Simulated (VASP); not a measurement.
**SrVO3: the relaxed cell at several levels**

Aim: relax SrVO3 at several levels and hold each cell against experiment. The levels: LDA, PBEsol, PBE, r2SCAN, PBE + D3(BJ), r2SCAN + rVV10, PBEsol + D3(BJ) and PBE + D4. The start is a cell from a database of measured crystal structures.

Program: VASP 6.6.1. Level of theory: LDA, DFT+U (V d 4 eV), spin-polarised from a ferromagnetic start (one magnetic atom a cell); plane waves and PAW (Sr_sv, V_sv, O), in the first sound run; inputs show where later runs differ. Results are calculated unless marked as measured.

**1. Starting point**

Symmetry: Pm-3m, No. 221, cubic system. The conventional cell has a = 3.841 Å, b = 3.841 Å, c = 3.841 Å, α = 90.00°, β = 90.00°, γ = 90.00°. Nearest to Sr lie 12 O at 2.72 Å. Nearest to V lie 6 O at 1.92 Å. Nearest to O lie 2 V at 1.92 Å and 4 Sr at 2.72 Å. Farther neighbours and most contacts between anions are not listed.

Coordinates:

```
Sr V O
1.0
     3.84090    0.00000    0.00000
     0.00000    3.84090    0.00000
     0.00000    0.00000    3.84090
Sr V O
1 1 3
Direct
  0.50000 0.50000 0.50000
  0.00000 0.00000 0.00000
  0.50000 0.00000 0.00000
  0.00000 0.50000 0.00000
  0.00000 0.00000 0.50000
```

**2. Magnetic order: ferromagnetic**

The properties of a magnet depend on its order, so a few collinear patterns are compared first on the cell as listed, beginning with all moments parallel. LDA, the lowest rung, knows the local density alone. A Hubbard U penalises fractional filling of the localised shell, which semilocal functionals favour.

Input file INCAR:

```
SYSTEM = SrVO3
PREC = Accurate
ENCUT = 520
EDIFF = 1E-06
NELM = 100
ISMEAR = -1
SIGMA = 0.05
LREAL = .FALSE.
ALGO = Normal
GGA = CA
NBANDS = 31
ISPIN = 2
MAGMOM = 0 2 0 0 0
LDAU = .TRUE.
LDAUTYPE = 2
LDAUL = -1 2 -1
LDAUU = 0 4 0
LDAUJ = 0 0 0
LDAUPRINT = 1
LASPH = .TRUE.
LMAXMIX = 4
LORBIT = 11
LWAVE = .FALSE.
LCHARG = .FALSE.
KPAR = 8
ISIF = 2
```

Input file POSCAR:

```
SrVO3
1.0
    3.8409000000      0.0000000000      0.0000000000
    0.0000000000      3.8409000000      0.0000000000
    0.0000000000      0.0000000000      3.8409000000
Sr V O
1 1 3
Direct
    0.5000000000      0.5000000000      0.5000000000
    0.0000000000      0.0000000000      0.0000000000
    0.5000000000      0.0000000000      0.0000000000
    0.0000000000      0.5000000000      0.0000000000
    0.0000000000      0.0000000000      0.5000000000
```

Input file KPOINTS:

```
Automatic mesh
0
Gamma
6 6 6
0 0 0
```

The projector-augmented-wave data sets are Sr_sv, V_sv and O (PBE family, release 64).

Run with:

```
$ mpirun -np 8 vasp_std
```

The program printed:

```text
[banner, memory and clock lines left out]
running    8 mpi-ranks, on    1 nodes
 distrk:  each k-point on    1 cores,    8 groups
 distr:  one band on    1 cores,    1 groups

 POSCAR found type information on POSCAR SrV O
 POSCAR found :  3 types and       5 ions
|                                                                             |
|           W    W    AA    RRRRR   N    N  II  N    N   GGGG   !!!           |
|           W    W   A  A   R    R  NN   N  II  NN   N  G    G  !!!           |
|           W    W  A    A  R    R  N N  N  II  N N  N  G       !!!           |
|           W WW W  AAAAAA  RRRRR   N  N N  II  N  N N  G  GGG   !            |
|           WW  WW  A    A  R   R   N   NN  II  N   NN  G    G                |
|           W    W  A    A  R    R  N    N  II  N    N   GGGG   !!!           |
|                                                                             |
|     For optimal performance we recommend to set                             |
|       NCORE = 2 up to number-of-cores-per-socket                            |
|     NCORE specifies how many cores store one orbital (NPAR=cpu/NCORE).      |
|     This setting can greatly improve the performance of VASP for DFT.       |
|     The default, NCORE=1 might be grossly inefficient on modern             |
|     multi-core architectures or massively parallel machines. Do your        |
|     Unfortunately you need to use the default for GW and RPA                |
|     calculations (for HF NCORE is supported but not extensively tested      |
|     yet).                                                                   |
|                                                                             |

|                                                                             |
|               ----> ADVICE to this user running VASP <----                  |
|                                                                             |
|     You enforced a specific xc type in the INCAR file but a different       |
|     [... a line on the potential file left out ...]
|     I HOPE YOU KNOW WHAT YOU ARE DOING!                                     |
|                                                                             |

 LDA part: xc-table for (Slater(with rela. corr.)+CA(PZ))
 , standard interpolation
 POSCAR, INCAR and KPOINTS ok, starting setup
 FFT: planning ... GRIDC
 FFT: planning ... GRID_SOFT
 FFT: planning ... GRID
 WAVECAR not read
 entering main loop
       N       E                     dE             d eps       ncg     rms          rms(c)
DAV:   1     0.373353355544E+03    0.37335E+03   -0.21115E+04  2480   0.136E+03
DAV:   2    -0.268716985510E+02   -0.40023E+03   -0.38575E+03  3002   0.397E+02
DAV:   3    -0.495074815710E+02   -0.22636E+02   -0.22423E+02  3261   0.971E+01
DAV:   4    -0.501571023986E+02   -0.64962E+00   -0.64782E+00  3628   0.119E+01
DAV:   5    -0.501694274378E+02   -0.12325E-01   -0.12324E-01  3084   0.123E+00    0.399E+01
DAV:   6    -0.408486206385E+02    0.93208E+01   -0.45320E+01  2668   0.614E+01    0.182E+01
DAV:   7    -0.402191221962E+02    0.62950E+00   -0.13664E+01  2599   0.331E+01    0.168E+01
DAV:   8    -0.397663540441E+02    0.45277E+00   -0.19277E+00  2651   0.127E+01    0.353E+00
DAV:   9    -0.397786308390E+02   -0.12277E-01   -0.10591E-01  3316   0.218E+00    0.214E+00
DAV:  10    -0.397511277203E+02    0.27503E-01   -0.48990E-02  2606   0.210E+00    0.857E-01
DAV:  11    -0.397475754008E+02    0.35523E-02   -0.20012E-02  2664   0.122E+00    0.207E-01
DAV:  12    -0.397476623653E+02   -0.86964E-04   -0.18237E-03  2929   0.264E-01    0.189E-01
DAV:  13    -0.397475728089E+02    0.89556E-04   -0.20516E-04  2844   0.119E-01    0.103E-01
DAV:  14    -0.397475394356E+02    0.33373E-04   -0.81340E-05  2929   0.813E-02    0.334E-02
DAV:  15    -0.397475358325E+02    0.36030E-05   -0.95778E-06  2871   0.226E-02    0.169E-02
DAV:  16    -0.397475343961E+02    0.14364E-05   -0.58390E-06  2527   0.223E-02    0.398E-03
DAV:  17    -0.397475344910E+02   -0.94918E-07   -0.73212E-07  1510   0.660E-03
   1 F= -.39747534E+02 E0= -.39735168E+02  d E =-.247327E-01  mag=     0.9999
```

Run time: 7.8 s. Hardware: 8 MPI ranks of Intel Xeon 6975P-C (Granite Rapids), shared host; peak memory 1.6 GiB; 54 s of CPU time.

Lines that name or quote the potential files are left out of all logs, and their timing lines are given in words.

Parts of OUTCAR (step 2):

```text
ion  position               nearest neighbor table
   1  0.500  0.500  0.500-   3 2.72   4 2.72   5 2.72   3 2.72   4 2.72   3 2.72   5 2.72   3 2.72
                             4 2.72   5 2.72   4 2.72   5 2.72   2 3.33   2 3.33   2 3.33   2 3.33
   2  0.000  0.000  0.000-   3 1.92   4 1.92   5 1.92   5 1.92   4 1.92   3 1.92   1 3.33   1 3.33
                             1 3.33   1 3.33   1 3.33   1 3.33   1 3.33   1 3.33
   3  0.500  0.000  0.000-   2 1.92   2 1.92   1 2.72   1 2.72   1 2.72   1 2.72
   4  0.000  0.500  0.000-   2 1.92   2 1.92   1 2.72   1 2.72   1 2.72   1 2.72
   5  0.000  0.000  0.500-   2 1.92   2 1.92   1 2.72   1 2.72   1 2.72   1 2.72

  LATTYP: Found a simple cubic cell.
 ALAT       =     3.8409000000

 Subroutine GETGRP returns: Found 48 space group operations
 (whereof 48 operations were pure point group operations)

The static configuration has the point symmetry O_h .

 Found     20 irreducible k-points:

   k-points           NKPTS =     20   k-points in BZ     NKDIM =     20   number of bands    NBANDS=     31

   dimension x,y,z NGX =    30 NGY =   30 NGZ =   30
   dimension x,y,z NGXF=    60 NGYF=   60 NGZF=   60

   ENCUT  =  520.0 eV  38.22 Ry    6.18 a.u.   7.14  7.14  7.14*2*pi/ulx,y,z

   NELECT =      41.0000    total number of electrons

 k-points in reciprocal lattice and weights: Automatic mesh
   0.00000000  0.00000000  0.00000000       0.005
   0.16666667  0.00000000  0.00000000       0.028
   0.33333333  0.00000000  0.00000000       0.028
   0.50000000  0.00000000  0.00000000       0.014
   0.16666667  0.16666667  0.00000000       0.056
   0.33333333  0.16666667  0.00000000       0.111
   0.50000000  0.16666667  0.00000000       0.056
   0.33333333  0.33333333  0.00000000       0.056
   0.50000000  0.33333333  0.00000000       0.056
[...]
0.50000000  0.50000000  0.33333333       0.028
   0.50000000  0.50000000  0.50000000       0.005

atom =   2  type =  2  l = 2

 onsite density matrix

spin component  1

  0.4524  0.0000 -0.0000 -0.0000  0.0000
  0.0000  0.4524  0.0000  0.0000  0.0000
 -0.0000  0.0000  0.3174 -0.0000  0.0000
 -0.0000  0.0000 -0.0000  0.4524 -0.0000
  0.0000  0.0000  0.0000 -0.0000  0.3174

spin component  2

  0.1119 -0.0000  0.0000  0.0000 -0.0000
 -0.0000  0.1119 -0.0000  0.0000 -0.0000
  0.0000 -0.0000  0.2895  0.0000  0.0000
  0.0000  0.0000  0.0000  0.1119  0.0000
 -0.0000 -0.0000  0.0000  0.0000  0.2895

 occupancies and eigenvectors

  o =  0.1119  v =  0.0000  0.0000  0.0000  0.0000  0.0000  1.0000  0.0000  0.0000  0.0000  0.0000      0.0000  0.0000  0.0000  0.0000  0.0000  0.0000  0.0000  0.0000  0.0000  0.0000
  o =  0.1119  v =  0.0000  0.0000  0.0000  0.0000  0.0000  0.0000  0.0082 -0.0000  1.0000 -0.0000      0.0000  0.0000  0.0000  0.0000  0.0000  0.0000  0.0000  0.0000  0.0000  0.0000
  o =  0.1119  v =  0.0000  0.0000  0.0000  0.0000  0.0000  0.0000 -1.0000 -0.0000  0.0082  0.0000      0.0000  0.0000  0.0000  0.0000  0.0000  0.0000  0.0000  0.0000  0.0000  0.0000
  o =  0.2895  v =  0.0000  0.0000  0.0000  0.0000  0.0000  0.0000  0.0000 -1.0000 -0.0000  0.0007      0.0000  0.0000  0.0000  0.0000  0.0000  0.0000  0.0000  0.0000  0.0000  0.0000
  o =  0.2895  v =  0.0000  0.0000  0.0000  0.0000  0.0000  0.0000 -0.0000 -0.0007 -0.0000 -1.0000      0.0000  0.0000  0.0000  0.0000  0.0000  0.0000  0.0000  0.0000  0.0000  0.0000
  o =  0.3174  v =  0.0000 -0.0000 -0.9999 -0.0000  0.0109  0.0000  0.0000  0.0000  0.0000  0.0000      0.0000  0.0000  0.0000  0.0000  0.0000  0.0000  0.0000  0.0000  0.0000  0.0000
  o =  0.3174  v =  0.0000 -0.0000  0.0109  0.0000  0.9999  0.0000  0.0000  0.0000  0.0000  0.0000      0.0000  0.0000  0.0000  0.0000  0.0000  0.0000  0.0000  0.0000  0.0000  0.0000
  o =  0.4524  v =  1.0000  0.0000  0.0000  0.0000  0.0000  0.0000  0.0000  0.0000  0.0000  0.0000      0.0000  0.0000  0.0000  0.0000  0.0000  0.0000  0.0000  0.0000  0.0000  0.0000
  o =  0.4524  v =  0.0000 -0.0173  0.0000 -0.9999  0.0000  0.0000  0.0000  0.0000  0.0000  0.0000      0.0000  0.0000  0.0000  0.0000  0.0000  0.0000  0.0000  0.0000  0.0000  0.0000
  o =  0.4524  v =  0.0000 -0.9999  0.0000  0.0173 -0.0000  0.0000  0.0000  0.0000  0.0000  0.0000      0.0000  0.0000  0.0000  0.0000  0.0000  0.0000  0.0000  0.0000  0.0000  0.0000

 average (electrostatic) potential at core
       1 -33.8338       2 -76.1981       3 -69.3211       4 -69.3211       5 -69.3211

 E-fermi :   5.8869

 spin component 1
 k-point     1 :       0.0000    0.0000    0.0000
  band No.  band energies     occupation
    ...
     19       3.6220      1.00000
     20       3.6220      1.00000
     21       4.1910      1.00000
     22       4.1910      1.00000
     23       4.1910      1.00000
     24       7.0751      0.00000
     25       7.0751      0.00000
     26       9.3806      0.00000
     27       9.3806      0.00000
     28      10.5211      0.00000
    ...

 k-point     2 :       0.1667    0.0000    0.0000
  band No.  band energies     occupation
    ...
     19       3.3907      1.00000
     20       3.3907      1.00000
     21       4.2165      1.00000
     22       4.9927      1.00000
     23       4.9927      1.00000
     24       7.0826      0.00000
     25       7.8825      0.00000
     26       9.8606      0.00000
     27       9.8975      0.00000
     28      11.1797      0.00000
    ...

 k-point     3 :       0.3333    0.0000    0.0000
  band No.  band energies     occupation
    ...
     17       1.8045      1.00000
     18       2.0818      1.00000
     19       3.2184      1.00000
     20       3.2184      1.00000
     21       4.2685      1.00000
     22       5.9368      0.26915
     23       5.9368      0.26913
     24       7.0921      0.00000
     25       8.9603      0.00000
     26      10.9254      0.00000
    ...

 k-point     4 :       0.5000    0.0000    0.0000
  band No.  band energies     occupation
    ...
     17       1.4134      1.00000
     18       1.8805      1.00000
     19       3.1513      1.00000
     20       3.1513      1.00000
     21       4.2950      1.00000
     22       6.3245      0.00016
     23       6.3245      0.00016
     24       7.0956      0.00000
     25       9.3820      0.00000
     26      11.4551      0.00000
    ...

 k-point     5 :       0.1667    0.1667    0.0000
  band No.  band energies     occupation
    ...
     19       2.9556      1.00000
     20       3.1474      1.00000
     21       4.9357      1.00000
     22       5.0439      1.00000
     23       5.2189      1.00000
     24       7.4750      0.00000
     25       8.3404      0.00000
     26      10.2769      0.00000
     27      10.3498      0.00000
     28      11.5746      0.00000
    ...

 k-point     6 :       0.3333    0.1667    0.0000
  band No.  band energies     occupation
    ...
     17       2.0420      1.00000
     18       2.6765      1.00000
     19       2.7045      1.00000
     20       2.9562      1.00000
     21       4.9878      1.00000
     22       5.9205      0.33808
     23       5.9236      0.32405
     24       7.5929      0.00000
     25       9.3702      0.00000
     26      11.1587      0.00000
    ...

  Total       -1.2717886     -1.2717886     -1.2717886     -0.0000000     -0.0000000      0.0000000
  in kB      -35.9605643    -35.9605643    -35.9605643     -0.0000000     -0.0000000      0.0000000
  external PRESSURE =     -35.9605643 kB  Pullay stress =       0.0000000 kB

  energy-cutoff  :      520.00
  volume of cell :       56.66
      direct lattice vectors                 reciprocal lattice vectors
     3.840900000  0.000000000  0.000000000     0.260355646  0.000000000  0.000000000
     0.000000000  3.840900000  0.000000000     0.000000000  0.260355646  0.000000000
     0.000000000  0.000000000  3.840900000     0.000000000  0.000000000  0.260355646

 POSITION                                       TOTAL-FORCE (eV/Angst)
 -----------------------------------------------------------------------------------
      1.92045      1.92045      1.92045         0.000000      0.000000      0.000000
      0.00000      0.00000      0.00000         0.000000      0.000000      0.000000
      1.92045      0.00000      0.00000         0.000000      0.000000      0.000000
      0.00000      1.92045      0.00000         0.000000      0.000000      0.000000
      0.00000      0.00000      1.92045         0.000000      0.000000      0.000000
 -----------------------------------------------------------------------------------
    total drift:                                0.000000     -0.000000      0.000000

  FREE ENERGIE OF THE ION-ELECTRON SYSTEM (eV)
  ---------------------------------------------------
  free  energy   TOTEN  =       -39.7475344910 eV

  energy  without entropy=      -39.7228017547  energy(sigma->0) =      -39.73516812

 total charge
# of ion       s       p       d       tot
------------------------------------------
    1        1.997   5.740   0.228   7.965
    2        2.298   6.371   2.870  11.539
    3        1.550   3.473   0.000   5.023
    4        1.550   3.473   0.000   5.023
    5        1.550   3.473   0.000   5.023
--------------------------------------------------
tot          8.944  22.530   3.098  34.572

 magnetization (x)
# of ion       s       p       d       tot
------------------------------------------
    1       -0.000  -0.002   0.002  -0.001
    2        0.006   0.007   1.074   1.087
    3       -0.002  -0.046   0.000  -0.048
    4       -0.002  -0.046   0.000  -0.048
    5       -0.002  -0.046   0.000  -0.048
--------------------------------------------------
tot         -0.000  -0.133   1.076   0.943

[... 6 further parts left out ...]
```

The k-mesh is coarse for a metal. The PAW data sets were made with PBE, though LDA sets exist; this is a small mismatch. At this level the cell is under a tension of 3.6 GPa, so at these settings it is away from equilibrium.

This step gave:

* SCF cycles: 17
* electrons: 41
* bands: 31
* irreducible k-points: 20
* symmetry operations: 48
* free energy (TOTEN): -39.75 eV
* energy at zero smearing: -39.74 eV
* Fermi energy: 5.887 eV
* pressure: -3.596 GPa
* moment of the cell, from the last line of the log: 0.9999 μB
* metallic: yes

Spin moment in the PAW sphere by atom:

| atom | spin moment in the PAW sphere (μB) |
| --- | --- |
| Sr1 | 0.00 |
| V2 | 1.09 |
| O3 | -0.05 |
| O4 | -0.05 |
| O5 | -0.05 |

The run ends ferromagnetic with a largest moment of 1.09 μB, and the mesh shows no gap.

(Part 1 of 8 ends here.)

[Lines on the potential files, build, host, timing and source positions are cut from VASP's logs without a mark.]

[Logs are printed without paths, hosts, clocks, repeated set-up lines and the standing remarks that a program may print on its own settings, such as how far it seeks lower states.]

[Hosts, paths, dates, database ids (printed as entryN), source tags and the programs' standing remarks are cut or masked in the printed files.]

[A measured line is paired with the nearest computed mode of its activity, which favours agreement.]

[In band tables of VASP the shares of atoms and orbitals are scaled to a sum of 1 inside the atoms' spheres.]
